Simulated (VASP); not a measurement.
# NdCd (Pm-3m) in VASP: single point with PBEsol

Aim: the single point of NdCd with PBEsol.

Everything below comes from runs of VASP 6.6.1. Logs are shortened: lines on timing, memory, paths and dates and some standing lists are left out, and cuts for length are marked.

### Step 1. The cell of the first run

Symmetry: Pm-3m, No. 221, cubic system. Conventional cell: a = 3.793 Å, b = 3.793 Å, c = 3.793 Å, α = 90.00°, β = 90.00°, γ = 90.00°. Within 4.3 Å of Nd (site symmetry m-3m) lie 8 Cd at 3.28 Å and 6 Nd at 3.79 Å. Cd (site symmetry m-3m) has 8 Nd at 3.28 Å and 6 Cd at 3.79 Å within 4.3 Å.

### Step 2. Single point, PBEsol, collinear spin, ferromagnetic start (27.28 Å³/atom)

INCAR

```
PREC = Accurate
ENCUT = 520
EDIFF = 1E-6
ISMEAR = -1
SIGMA = 0.03
LREAL = False
LASPH = True
NELM = 150
ALGO = Normal
ISIF = 2
LWAVE = False
LCHARG = False
ISPIN = 2
MAGMOM = 3 0
LORBIT = 11
LMAXMIX = 6
GGA = PS
NBANDS = 24
```

KPOINTS

```
Automatic mesh
0
Gamma
  9 9 9
```

POSCAR

```
NdCd
1.0
    3.7926469454      0.0000000000      0.0000000000
    0.0000000000      3.7926469454      0.0000000000
    0.0000000000      0.0000000000      3.7926469454
Nd Cd
1 1
Direct
    0.5000000000      0.5000000000      0.5000000000
    0.0000000000      0.0000000000      0.0000000000
```

Potentials or basis: VASP PAW PBE potentials, release 64 (Nd, Cd).

Launch:

```console
cat potpaw_PBE.64/Nd/POTCAR potpaw_PBE.64/Cd/POTCAR > POTCAR
mpirun -np 1 vasp_std > vasp.out
```

OUTCAR:

```text
PREC = Accurate
   ENCUT = 520
   EDIFF = 1E-6
   ISMEAR = -1
   LREAL = False
   LASPH = True
   NELM = 150
   ISIF = 2
   ISPIN = 2
   LORBIT = 11
   GGA = PS

 ion  position               nearest neighbor table
   1  0.500  0.500  0.500-   2 3.28   2 3.28   2 3.28   2 3.28   2 3.28   2 3.28   2 3.28   2 3.28

   2  0.000  0.000  0.000-   1 3.28   1 3.28   1 3.28   1 3.28   1 3.28   1 3.28   1 3.28   1 3.28

  LATTYP: Found a simple cubic cell.
 ALAT       =     3.7926469454

  Lattice vectors:

 A1 = (   3.7926469454,   0.0000000000,   0.0000000000)
 A2 = (   0.0000000000,   3.7926469454,   0.0000000000)
 A3 = (   0.0000000000,   0.0000000000,   3.7926469454)

Analysis of symmetry for initial positions (statically):
=====================================================================
 Subroutine PRICEL returns:
 Original cell was already a primitive cell.

 Routine SETGRP: Setting up the symmetry group for a
 simple cubic supercell.

 Subroutine GETGRP returns: Found 48 space group operations
 (whereof 48 operations were pure point group operations)
 out of a pool of 48 trial point group operations.

The static configuration has the point symmetry O_h .

Analysis of symmetry for dynamics (positions and initial velocities):
=====================================================================
 Subroutine PRICEL returns:
 Original cell was already a primitive cell.

 Routine SETGRP: Setting up the symmetry group for a
 simple cubic supercell.

 Subroutine GETGRP returns: Found 48 space group operations
 (whereof 48 operations were pure point group operations)
 out of a pool of 48 trial point group operations.

The dynamic configuration has the point symmetry O_h .

Analysis of structural, dynamic, and magnetic symmetry:
=====================================================================
 Subroutine PRICEL returns:
 Original cell was already a primitive cell.

 Routine SETGRP: Setting up the symmetry group for a
 simple cubic supercell.

 Subroutine GETGRP returns: Found 48 space group operations
 (whereof 48 operations were pure point group operations)
 out of a pool of 48 trial point group operations.

The overall configuration has the point symmetry O_h .

 Subroutine INISYM returns: Found 48 space group operations
 (whereof 48 operations are pure point group operations),
 and found     1 'primitive' translations

----------------------------------------------------------------------------------------

                                     Primitive cell

  volume of cell :      54.5541

  direct lattice vectors                    reciprocal lattice vectors
     3.792646945  0.000000000  0.000000000     0.263668096  0.000000000  0.000000000
     0.000000000  3.792646945  0.000000000     0.000000000  0.263668096  0.000000000
     0.000000000  0.000000000  3.792646945     0.000000000  0.000000000  0.263668096

  length of vectors
     3.792646945  3.792646945  3.792646945     0.263668096  0.263668096  0.263668096

  position of ions in fractional coordinates (direct lattice)
     0.500000000  0.500000000  0.500000000
     0.000000000  0.000000000  0.000000000

  ion indices of the primitive-cell ions
   primitive index   ion index
                 1           1
                 2           2

----------------------------------------------------------------------------------------

 KPOINTS: Automatic mesh

Automatic generation of k-mesh.
 Grid dimensions read from file:
 generate k-points for:    9    9    9

 Generating k-lattice:

  Cartesian coordinates                     Fractional coordinates (reciprocal lattice)
     0.029296455  0.000000000  0.000000000     0.111111111  0.000000000  0.000000000
     0.000000000  0.029296455  0.000000000     0.000000000  0.111111111  0.000000000
     0.000000000  0.000000000  0.029296455     0.000000000  0.000000000  0.111111111

  Length of vectors
     0.029296455  0.029296455  0.029296455

  Shift w.r.t. Gamma in fractional coordinates (k-lattice)
     0.000000000  0.000000000  0.000000000

 Subroutine IBZKPT returns following result:
 ===========================================

 Found     35 irreducible k-points:

 Following reciprocal coordinates:
            Coordinates               Weight
  0.000000  0.000000  0.000000      1.000000
  0.111111  0.000000  0.000000      6.000000
  0.222222  0.000000  0.000000      6.000000
  0.333333  0.000000  0.000000      6.000000
  0.444444  0.000000  0.000000      6.000000
  0.111111  0.111111  0.000000     12.000000
[... 16 lines left out ...]
  0.333333  0.333333  0.111111     24.000000
  0.444444  0.333333  0.111111     48.000000
 [... further k-points ...]
   k-points           NKPTS =     35   k-points in BZ     NKDIM =     35   number of bands    NBANDS=     24
   number of dos      NEDOS =    301   number of ions     NIONS =      2
   total plane-waves  NPLWV =  21952
   dimension x,y,z NGX =    28 NGY =   28 NGZ =   28
   dimension x,y,z NGXF=    56 NGYF=   56 NGZF=   56
   ions per type =               1   1
   NGX,Y,Z   is equivalent  to a cutoff of  12.27, 12.27, 12.27 a.u.
   NGXF,Y,Z  is equivalent  to a cutoff of  24.55, 24.55, 24.55 a.u.
 SYSTEM =  unknown system
   PREC   = accura    normal or accurate (medium, high low for compatibility)
   ISTART =      0    job   : 0-new  1-cont  2-samecut
   ICHARG =      2    charge: 1-file 2-atom 10-const
   ISPIN  =      2    spin polarized calculation?
   LNONCOLLINEAR =      F non collinear calculations
   LSORBIT =      F    spin-orbit coupling
   LASPH  =      T    aspherical Exc in radial PAW
   ENCUT  =  520.0 eV  38.22 Ry    6.18 a.u.   7.05  7.05  7.05*2*pi/ulx,y,z
   NELM   =    150;   NELMIN=  2; NELMDL= -5     # of ELM steps
   EDIFF  = 0.1E-05   stopping-criterion for ELM
   LREAL  =      F    real-space projection
   EDIFFG = 0.1E-04   stopping-criterion for IOM
   NSW    =      0    number of steps for IOM
   IBRION =     -1    ionic relax: 0-MD 1-quasi-New 2-CG
   NFREE  =      0    steps in history (QN), initial steepest desc. (CG)
   ISIF   =      2    stress and relaxation
   ISYM   =      2    0-nonsym 1-usesym 2-fastsym
   POTIM  = 0.5000    time-step for ionic-motion
   TEBEG  =    0.0;   TEEND  =   0.0 temperature during run
   PSTRESS=    0.0 pullay stress
   NELECT =      26.0000    total number of electrons
   NUPDOWN=      -1.0000    fix difference up-down
   EMIN   =  10.00;   EMAX   =-10.00  energy-range for DOS
   EFERMI =   0.00;   METHOD = LEGACY
   ISMEAR =    -1;   SIGMA  =   0.03  broadening in eV -4-tet -1-fermi 0-gaus
   EFERMI_NEDOS =   21; number of points for ismear=-14 and -15
   IALGO  =     38    algorithm
   IMIX   =      4    mixing-type and parameters
     AMIX     =   0.40;   BMIX     =  1.00
     AMIX_MAG =   1.60;   BMIX_MAG =  1.00
  volume/ion in A,a.u.               =      27.28       184.07
  Fermi-wavevector in a.u.,A,eV,Ry     =   1.278763  2.416512 22.248734  1.635236
  Thomas-Fermi vector in A             =   2.411287
   LORBIT       =     11    0 simple, 1 ext, 2 COOP (PROOUT), +10 PAW based schemes
   GGA     = PS    functional components
   LHFCALC =     F    Hartree Fock is set to
   AEXX    =    0.0000 exact exchange contribution
   IVDW    =     0    specifies the selected vdW correction
   LEPSILON=     F    determine dielectric tensor
   LRPA    =     F    only Hartree local field effects (RPA)
 spin polarized calculation
  energy-cutoff  :      520.00
  volume of cell :       54.55
 maximum number of plane-waves:      1482
   NGX = 15   NGY = 15   NGZ = 15

 number of electron      26.0000000 magnetization       3.9389260

 Free energy of the ion-electron system (eV)
  ---------------------------------------------------
  ext. energy  EPLUGINS =         0.00000000
  ---------------------------------------------------
  free energy    TOTEN  =        -8.60208767 eV

  energy without entropy =       -8.56760688  energy(sigma->0) =       -8.58484727

 E-fermi :   3.8900     XC(G=0): -10.5898

 val. band max:        3.8896623869   @ k =   0.2222   0.2222   0.0000
 cond. band min:       3.8904186146   @ k =   0.3333   0.1111   0.1111
 fundamental gap:      0.0007562278
 Fermi energy:         3.8899849140

 spin component 1

 k-point     1 :       0.0000    0.0000    0.0000
  band No.  band energies     occupation
      1     -33.3856      1.00000
      2     -14.4445      1.00000
      3     -14.4445      1.00000
      4     -14.4445      1.00000
      5      -4.8277      1.00000
      6      -4.8277      1.00000
[... 16 lines left out ...]
     23       8.9251      0.00000
     24       8.9251      0.00000
[... 598 lines left out ...]
      2     -14.8694      1.00000
      3     -14.7524      1.00000
      4     -14.4249      1.00000
      5      -4.7527      1.00000
      6      -4.6659      1.00000
[... 16 lines left out ...]
     23       9.6616      0.00000
     24       9.7833      0.00000

 [... further k-points ...]

 spin component 2

 k-point     1 :       0.0000    0.0000    0.0000
  band No.  band energies     occupation
      1     -31.7777      1.00000
      2     -13.1883      1.00000
      3     -13.1883      1.00000
      4     -13.1883      1.00000
      5      -4.7909      1.00000
      6      -4.7909      1.00000
[... 16 lines left out ...]
     23       9.5098      0.00000
     24       9.5098      0.00000
[... 598 lines left out ...]
      2     -13.6494      1.00000
      3     -13.5210      1.00000
      4     -13.1644      1.00000
      5      -4.7180      1.00000
      6      -4.6375      1.00000
[... 16 lines left out ...]
     23      10.2752      0.00000
     24      10.5532      0.00000

 [... further k-points ...]

------------------------ aborting loop because EDIFF is reached ----------------------------------------

  FORCE on cell =-STRESS in cart. coord.  units (eV):
  Direction    XX          YY          ZZ          XY          YZ          ZX
  --------------------------------------------------------------------------------------
  -------------------------------------------------------------------------------------
  Total        0.1235049      0.1235049      0.1235049      0.0000000      0.0000000     -0.0000000
  in kB        3.6271667      3.6271667      3.6271667      0.0000000      0.0000000     -0.0000000
  external PRESSURE =       3.6271667 kB  Pullay stress =       0.0000000 kB

 VOLUME and BASIS-vectors are now :
 -----------------------------------------------------------------------------
  energy-cutoff  :      520.00
  volume of cell :       54.55
      direct lattice vectors                 reciprocal lattice vectors
     3.792646945  0.000000000  0.000000000     0.263668096  0.000000000  0.000000000
     0.000000000  3.792646945  0.000000000     0.000000000  0.263668096  0.000000000
     0.000000000  0.000000000  3.792646945     0.000000000  0.000000000  0.263668096

 POSITION                                       TOTAL-FORCE (eV/Angst)
 -----------------------------------------------------------------------------------
      1.89632      1.89632      1.89632         0.000000      0.000000      0.000000
      0.00000      0.00000      0.00000         0.000000      0.000000      0.000000
 -----------------------------------------------------------------------------------
    total drift:                               -0.000000      0.000000      0.000000

  FREE ENERGIE OF THE ION-ELECTRON SYSTEM (eV)
  ---------------------------------------------------
  free  energy   TOTEN  =        -8.6020876661 eV

  energy  without entropy=       -8.5676068816  energy(sigma->0) =       -8.58484727

 total charge

# of ion       s       p       d       f       tot
--------------------------------------------------
    1        1.998   5.405   0.470   3.311  11.184
    2        0.628   0.329   9.435   0.000  10.392
--------------------------------------------------
tot          2.626   5.734   9.905   3.311  21.576

 magnetization (x)

# of ion       s       p       d       f       tot
--------------------------------------------------
    1       -0.006  -0.106   0.132   3.269   3.288
    2       -0.009   0.036   0.008   0.000   0.035
--------------------------------------------------
tot         -0.015  -0.070   0.140   3.269   3.324
```

It took 49 s on 1 thread of Intel Xeon 6975P-C (Granite Rapids), shared host; peak memory 0.23 GiB.

What came out:

```yaml
Free_energy: -8.6021 eV
Pressure: 0.4 GPa
Net_moment: 3.94 μB per cell
Site_moments: Nd +3.29; Cd +0.04 μB
Valence_electrons_inside_the_program's_atomic_spheres: Nd 11.18; Cd 10.39
```

Levels at points of the mesh, in eV from the Fermi level:
Spin up:
| k point | band 13 | band 14 | band 15 | band 16 | band 17 | band 18 |
| --- | --- | --- | --- | --- | --- | --- |
| (0.00, 0.00, 0.00) | -0.10 | -0.09 | -0.09 | -0.09 | 0.42 | 0.42 |
Spin down:
```csv
k point,band 7,band 8,band 9,band 10,band 11,band 12,band 13,band 14,band 15,band 16
"(0.00, 0.00, 0.00)",-8.44,-8.44,-8.44,-6.06,0.66,0.66,2.03,2.03,2.03,2.39
```

Caveat: the magnetic or orbital state may not be the lowest; the PAW data sets were made with another functional, which shifts forces and pressure a little; spin-orbit coupling is left out, which moves the levels of the heavy elements; semilocal functionals describe open f shells poorly, which spoils levels, moments and volumes.
